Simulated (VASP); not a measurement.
**CeCuSn with rev-vdW-DF2 + U: from relaxation to properties**

What structure does CeCuSn take at this level, and what are its properties? The steps: full relaxation (rev-vdW-DF2 + U), second relaxation and density, ELF and potential (rev-vdW-DF2 + U). The start is a cell from a database of measured crystal structures.

Main program and level: VASP 6.6.1; rev-vdW-DF2, DFT+U (Ce f 6 eV, Cu d 4 eV), spin-polarised from a ferromagnetic start; plane waves and PAW (Ce, Cu, Sn_d).

### 1. The starting structure

Before any relaxation, the start is as follows. Symmetry: P6_3/mmc, No. 194, hexagonal system. The conventional cell has a = 4.583 Å, b = 4.583 Å, c = 7.865 Å, α = 90.00°, β = 90.00°, γ = 120.00°. Nearest to Ce lie 6 Sn at 3.30 Å and 6 Cu at 3.30 Å. Nearest to Cu lie 3 Sn at 2.65 Å and 6 Ce at 3.30 Å. Nearest to Sn lie 3 Cu at 2.65 Å and 6 Ce at 3.30 Å. Farther neighbours are not listed.

Coordinates:

```cif
data_structure
_symmetry_space_group_name_H-M 'P6_3/mmc'
_symmetry_Int_Tables_number 194
_cell_length_a 4.5830
_cell_length_b 4.5830
_cell_length_c 7.8650
_cell_angle_alpha 90.000
_cell_angle_beta 90.000
_cell_angle_gamma 120.000
_cell_volume 143.06
loop_
_atom_site_label
_atom_site_type_symbol
_atom_site_symmetry_multiplicity
_atom_site_Wyckoff_symbol
_atom_site_fract_x
_atom_site_fract_y
_atom_site_fract_z
_atom_site_occupancy
Ce1 Ce 2 a 0.00000 0.00000 0.00000 1
Cu1 Cu 2 c 0.33333 0.66667 0.25000 1
Sn1 Sn 2 d 0.33333 0.66667 0.75000 1
```

### 2. Full relaxation (rev-vdW-DF2 + U)

Properties are meant for the cell that this level of theory prefers, so cell and atoms are relaxed first (ISIF = 3) until forces and stress are small; EDIFFG sets the threshold. rev-vdW-DF2 revises the exchange of vdW-DF2 for solids. LUSE_VDW switches on a nonlocal correlation term for dispersion. A Hubbard U penalises fractional filling of the localised shell, which semilocal functionals favour.

INCAR reads:

```
SYSTEM = CeCuSn
PREC = Accurate
ENCUT = 400
EDIFF = 1E-06
NELM = 150
ISMEAR = 1
SIGMA = 0.2
LREAL = .FALSE.
ALGO = Normal
GGA = MK
AGGAC = 0
LUSE_VDW = .TRUE.
PARAM1 = 0.1234
PARAM2 = 0.711357
ZAB_VDW = -1.8867
LASPH = .TRUE.
NBANDS = 48
ISPIN = 2
MAGMOM = 1 1 0.6 0.6 0 0
LDAU = .TRUE.
LDAUTYPE = 2
LDAUL = 3 2 -1
LDAUU = 6 4 0
LDAUJ = 0 0 0
LDAUPRINT = 1
LMAXMIX = 6
AMIX = 0.2
BMIX = 1E-04
AMIX_MAG = 0.8
BMIX_MAG = 1E-04
LORBIT = 11
LWAVE = .FALSE.
LCHARG = .FALSE.
KPAR = 4
IBRION = 2
NSW = 60
ISIF = 3
EDIFFG = -0.01
```

POSCAR reads:

```
CeCuSn
1.0
    4.5830000000      0.0000000000      0.0000000000
   -2.2915000000      3.9689944255      0.0000000000
    0.0000000000      0.0000000000      7.8650000000
Ce Cu Sn
2 2 2
Direct
    0.0000000000      0.0000000000      0.0000000000
    0.0000000000      0.0000000000      0.5000000000
    0.3333333333      0.6666666667      0.2500000000
    0.6666666667      0.3333333333      0.7500000000
    0.3333333333      0.6666666667      0.7500000000
    0.6666666667      0.3333333333      0.2500000000
```

KPOINTS reads:

```
Automatic mesh
0
Gamma
7 7 4
0 0 0
```

Potentials, in the order of the species: Ce, Cu and Sn_d (PBE family, release 64).

Command:

```bash
$ mpirun -np 4 vasp_std
```

The runs that follow: second relaxation; density, ELF and potential (rev-vdW-DF2 + U).

**Question.** What will these runs give for the relaxed volume?

With rev-vdW-DF2 + U, CeCuSn relaxes to 24.13 Å³/atom in space group P6_3/mmc. Against the listed cell the volume lies +1.2 % (a -0.1 %, c +1.3 %). Not obtained: density, ELF and potential (rev-vdW-DF2 + U), because the run did not converge.

- relaxed volume: 24.13 Å³/atom

Spin-orbit coupling is left out, and with elements this heavy it would split and shift bands near the Fermi level. The k-sampling is coarse for a metal, so the Fermi level, moments, pressures and the shape of the cell carry errors. Only the typed magnetic starts were tried, so the magnetic ground state may differ and with it the other results. Only ferromagnetic starts were used, while the crystal orders antiferromagnetically, so what depends on the order belongs to another state. In such a metal, moments, volume and the states at the Fermi level hinge on the chosen U. No search among competing phases was made, and a listed structure need not be the one stable at ambient conditions. All values are for a static lattice at zero temperature.

Run times and hardware (VASP, rev-vdW-DF2+U, spin-polarised, CeCuSn, 6 atoms, k-mesh 7×7×4, cutoff 400 eV), all on 4 MPI ranks of Intel Xeon 6975P-C (Granite Rapids), shared host:

| run | runs | wall time |
| --- | --- | --- |
| cell relaxation | 2 | 23 to 54 min each |
| SCF (not converged) | 1 | 9 min |

[Lines on the potential files, build, host, timing and source positions are cut from VASP's logs without a mark.]

[Logs are printed without paths, hosts, clocks, repeated set-up lines and the standing remarks that a program may print on its own settings, such as how far it seeks lower states.]

[Hosts, paths, dates, database ids (printed as entryN), source tags and the programs' standing remarks are cut or masked in the printed files.]

[A measured line is paired with the nearest computed mode of its activity, which favours agreement.]

[In band tables of VASP the shares of atoms and orbitals are scaled to a sum of 1 inside the atoms' spheres.]
